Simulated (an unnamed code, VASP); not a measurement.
# Cross-check of BiN between VASP and the unnamed code

One calculation is typed for both programs; each brings its own data sets and cutoff. How far apart do they land? The cell is invented: As first built, before any earlier steps moved the atoms (in the runner's words): it takes the GaN structure with some of its atoms replaced by other elements, volume scaled by an estimate. It may not be a known or stable phase. The cell is taken from a series of VASP runs on this material, whose earlier steps may have relaxed, scaled or displaced it; both programs get it as it stands.

Calculated with the unnamed code; plane waves, with VASP 6.6.1 beside it; band structure at HSE06.

**1. Set-up**

Symmetry: F-43m, No. 216, cubic system. Conventional cell: a = 5.448 Å, b = 5.448 Å, c = 5.448 Å, α = 90.00°, β = 90.00°, γ = 90.00°. Nearest to Bi lie 4 N at 2.36 Å. Nearest to N lie 4 Bi at 2.36 Å. As first built, before any earlier steps moved the atoms (in the runner's words): sites of the GaN structure (space group 216) filled with other elements, volume scaled by an estimate. Farther neighbours and most contacts between anions are not listed.

Coordinates:

```cif
data_structure
_symmetry_space_group_name_H-M 'F-43m'
_symmetry_Int_Tables_number 216
_cell_length_a 5.4475
_cell_length_b 5.4475
_cell_length_c 5.4475
_cell_angle_alpha 90.000
_cell_angle_beta 90.000
_cell_angle_gamma 90.000
_cell_volume 161.66
loop_
_atom_site_label
_atom_site_type_symbol
_atom_site_symmetry_multiplicity
_atom_site_Wyckoff_symbol
_atom_site_fract_x
_atom_site_fract_y
_atom_site_fract_z
_atom_site_occupancy
Bi1 Bi 4 a 0.00000 0.00000 0.00000 1
N1 N 4 d 0.25000 0.25000 0.75000 1
```

**2. VASP: band structure, HSE06**

With cell and atoms fixed, the geometry can't cause a difference; cores, projectors, grids and the points listed under the comparison can.

Lines of VASP's logs that name or quote its potential files are left out.

The run reads the wave functions of an earlier VASP run, which isn't shown here.

Input file INCAR:

```
SYSTEM = BiN
PREC = Accurate
ENCUT = 520
EDIFF = 1E-06
NELM = 100
ISMEAR = 0
SIGMA = 0.05
LREAL = .FALSE.
ALGO = Normal
LHFCALC = .TRUE.
AEXX = 0.25
GGA = PE
HFSCREEN = 0.2
LASPH = .TRUE.
NBANDS = 16
PRECFOCK = Fast
LORBIT = 11
LWAVE = .FALSE.
LCHARG = .FALSE.
```

Input file POSCAR:

```
BiN
1.0
    0.0000000000      2.7237523278      2.7237523278
    2.7237523278      0.0000000000      2.7237523278
    2.7237523278      2.7237523278      0.0000000000
Bi N
1 1
Direct
    0.0000000000      0.0000000000      0.0000000000
    0.2500000000      0.2500000000      0.2500000000
```

Input file KPOINTS:

```
Automatic mesh
0
Gamma
4 4 4
0 0 0
```

Input file KPOINTS_OPT:

```
Line mode
6
Line-mode
Reciprocal
  0.00000000   0.00000000   0.00000000 GAMMA
  0.50000000   0.00000000   0.50000000 X

  0.50000000   0.00000000   0.50000000 X
  0.50000000   0.25000000   0.75000000 W

  0.50000000   0.25000000   0.75000000 W
  0.37500000   0.37500000   0.75000000 K

  0.37500000   0.37500000   0.75000000 K
  0.00000000   0.00000000   0.00000000 GAMMA

  0.00000000   0.00000000   0.00000000 GAMMA
  0.50000000   0.50000000   0.50000000 L

  0.50000000   0.50000000   0.50000000 L
  0.62500000   0.25000000   0.62500000 U

  0.62500000   0.25000000   0.62500000 U
  0.50000000   0.25000000   0.75000000 W

  0.50000000   0.25000000   0.75000000 W
  0.50000000   0.50000000   0.50000000 L

  0.50000000   0.50000000   0.50000000 L
  0.37500000   0.37500000   0.75000000 K

  0.62500000   0.25000000   0.62500000 U
  0.50000000   0.00000000   0.50000000 X
```

Potentials, in the order of the species: Bi_d and N (LDA family, release 64).

Command:

```
$ mpirun -np 1 vasp_std
```

Numbers of over 12 decimals in the logs are rounded to 6 here.

Output:

```text
[banner, memory and clock lines left out]
running    1 mpi-ranks, on    1 nodes
 distrk:  each k-point on    1 cores,    1 groups
 distr:  one band on    1 cores,    1 groups

 POSCAR found type information on POSCAR BiN
 POSCAR found :  2 types and       2 ions
|                                                                             |
|               ----> ADVICE to this user running VASP <----                  |
|                                                                             |
|     You enforced a specific xc type in the INCAR file but a different       |
|     [... a line on the potential file left out ...]
|     I HOPE YOU KNOW WHAT YOU ARE DOING!                                     |
|                                                                             |

 LDA part: xc-table for (Slater+PW92), standard interpolation
 found WAVECAR, reading the header
 POSCAR, INCAR and KPOINTS ok, starting setup
 FFT: planning ... GRIDC
 FFT: planning ... GRID_SOFT
 FFT: planning ... GRID
 reading WAVECAR
 the WAVECAR file was read successfully
 initial charge from wavefunction
 entering main loop
       N       E                     dE             d eps       ncg     rms          rms(c)
DAV:   1    -0.128380904236E+02   -0.12838E+02   -0.49575E-01   312   0.685E+00    0.475E-01
DAV:   2    -0.128440824337E+02   -0.59920E-02   -0.27091E-02   288   0.103E+00    0.314E-01
DAV:   3    -0.128431303140E+02    0.95212E-03   -0.19805E-03   392   0.273E-01    0.192E-01
DAV:   4    -0.128428911965E+02    0.23912E-03   -0.30010E-04   320   0.131E-01    0.111E-01
DAV:   5    -0.128428057733E+02    0.85423E-04   -0.13048E-04   280   0.850E-02    0.592E-02
DAV:   6    -0.128427876704E+02    0.18103E-04   -0.27899E-05   312   0.375E-02    0.342E-02
DAV:   7    -0.128427837464E+02    0.39241E-05   -0.10321E-05   352   0.217E-02    0.209E-02
DAV:   8    -0.128427844033E+02   -0.65696E-06   -0.32777E-06   288   0.127E-02
   1 F= -.12842784E+02 E0= -.12841462E+02  d E =-.264464E-02
 Start KPOINTS_OPT (optional k-point list driver)
k-point batch [1-8\60]
       N       E                     dE             ncg
DAV:   1    -0.360790426475E+02   -0.42259E+04      256
DAV:   2    -0.141107374599E+04   -0.13750E+04      280
DAV:   3    -0.151892371046E+04   -0.10785E+03      296
DAV:   4    -0.152224345904E+04   -0.33197E+01      360
DAV:   5    -0.152232624562E+04   -0.82787E-01      368
DAV:   6    -0.152232976948E+04   -0.35239E-02      416
DAV:   7    -0.152232982541E+04   -0.55932E-04      384
DAV:   8    -0.152232982602E+04   -0.61117E-06      304
[...]
k-point batch [57-60\60]
       N       E                     dE             ncg
DAV:   1     0.306301534124E+04   -0.30619E+04      128
DAV:   2     0.237405044595E+04   -0.68896E+03      144
DAV:   3     0.232329662606E+04   -0.50754E+02      152
DAV:   4     0.232180262220E+04   -0.14940E+01      168
DAV:   5     0.232175640570E+04   -0.46217E-01      216
DAV:   6     0.232175536032E+04   -0.10454E-02      200
DAV:   7     0.232175534729E+04   -0.13036E-04      216
DAV:   8     0.232175534718E+04   -0.11174E-06      160
```

OUTCAR, selected parts (step 2):

```text
ion  position               nearest neighbor table
   1  0.000  0.000  0.000-   2 2.36   2 2.36   2 2.36   2 2.36
   2  0.250  0.250  0.250-   1 2.36   1 2.36   1 2.36   1 2.36

  LATTYP: Found a face centered cubic cell.
 ALAT       =     5.4475046556

 Subroutine GETGRP returns: Found 24 space group operations
 (whereof 24 operations were pure point group operations)

The static configuration has the point symmetry T_d .

 Found      8 irreducible k-points:

   k-points           NKPTS =      8   k-points in BZ     NKDIM =     64   number of bands    NBANDS=     16

   dimension x,y,z NGX =    30 NGY =   30 NGZ =   30
   dimension x,y,z NGXF=    60 NGYF=   60 NGZF=   60

   ENCUT  =  520.0 eV  38.22 Ry    6.18 a.u.   7.16  7.16  7.16*2*pi/ulx,y,z

   NELECT =      20.0000    total number of electrons

 k-points in reciprocal lattice and weights: Automatic mesh
   0.00000000  0.00000000  0.00000000       0.016
   0.25000000  0.00000000  0.00000000       0.125
   0.50000000  0.00000000  0.00000000       0.062
   0.25000000  0.25000000  0.00000000       0.094
   0.50000000  0.25000000  0.00000000       0.375
  -0.25000000  0.25000000  0.00000000       0.188
   0.50000000  0.50000000  0.00000000       0.047
  -0.25000000  0.50000000  0.25000000       0.094

  exchange ACFDT corr.  =         0.00000000  see jH, gK, PRB 81, 115126

 average (electrostatic) potential at core
       1 -98.4689       2 -56.7610

 E-fermi :   7.2182

 k-point     1 :       0.0000    0.0000    0.0000
  band No.  band energies     occupation
    ...
      6     -11.4198      2.00000
      7      -1.0246      2.00000
      8       4.1000      2.00000
      9       4.1000      2.00000
     10       4.1000      2.00000
     11      10.4753      0.00000
     12      10.4753      0.00000
     13      10.4753      0.00000
     14      13.9194      0.00000
     15      18.5835      0.00000
    ...

 k-point     2 :       0.2500    0.0000    0.0000
  band No.  band energies     occupation
    ...
      6     -10.7055      2.00000
      7      -2.6805      2.00000
      8       3.5824      2.00000
      9       3.5824      2.00000
     10       3.9356      2.00000
     11       9.5401      0.00000
     12      11.0445      0.00000
     13      11.0445      0.00000
     14      15.5163      0.00000
     15      17.6407      0.00000
    ...

 k-point     3 :       0.5000    0.0000    0.0000
  band No.  band energies     occupation
    ...
      6      -9.6412      2.00000
      7      -4.5858      2.00000
      8       3.1557      2.00000
      9       3.1557      2.00000
     10       3.4521      2.00000
     11      10.4035      0.00000
     12      11.2502      0.00000
     13      11.2502      0.00000
     14      15.0634      0.00000
     15      18.7263      0.00000
    ...

  energy-cutoff  :      520.00
  volume of cell :       40.41
      direct lattice vectors                 reciprocal lattice vectors
     0.000000000  2.723752328  2.723752328    -0.183570288  0.183570288  0.183570288
     2.723752328  0.000000000  2.723752328     0.183570288 -0.183570288  0.183570288
     2.723752328  2.723752328  0.000000000     0.183570288  0.183570288 -0.183570288

 POSITION                                       TOTAL-FORCE (eV/Angst)
 -----------------------------------------------------------------------------------
      0.00000      0.00000      0.00000        -0.000000     -0.000000     -0.000000
      1.36188      1.36188      1.36188         0.000000      0.000000      0.000000
 -----------------------------------------------------------------------------------
    total drift:                               -0.000020      0.000013     -0.000001

  FREE ENERGIE OF THE ION-ELECTRON SYSTEM (eV)
  ---------------------------------------------------
  free  energy   TOTEN  =       -12.8427844033 eV

  energy  without entropy=      -12.8401397647  energy(sigma->0) =      -12.84146208

 total charge
# of ion       s       p       d       tot
------------------------------------------
    1        1.655   1.078   9.985  12.718
    2        1.337   2.224   0.000   3.561
--------------------------------------------------
tot          2.992   3.302   9.985  16.280

[... 3 further parts left out ...]
```

The k-mesh is coarse for exact exchange; levels may shift by about 0.1 eV on a finer one. The PAW data sets were made with LDA, a small mismatch for this functional.

[end of part 1 of 2]

[Lines on the potential files, build, host, timing and source positions are cut from VASP's logs without a mark.]

[Logs are printed without paths, hosts, clocks, repeated set-up lines and the standing remarks that a program may print on its own settings, such as how far it seeks lower states.]

[Hosts, paths, dates, database ids (printed as entryN), source tags and the programs' standing remarks are cut or masked in the printed files.]
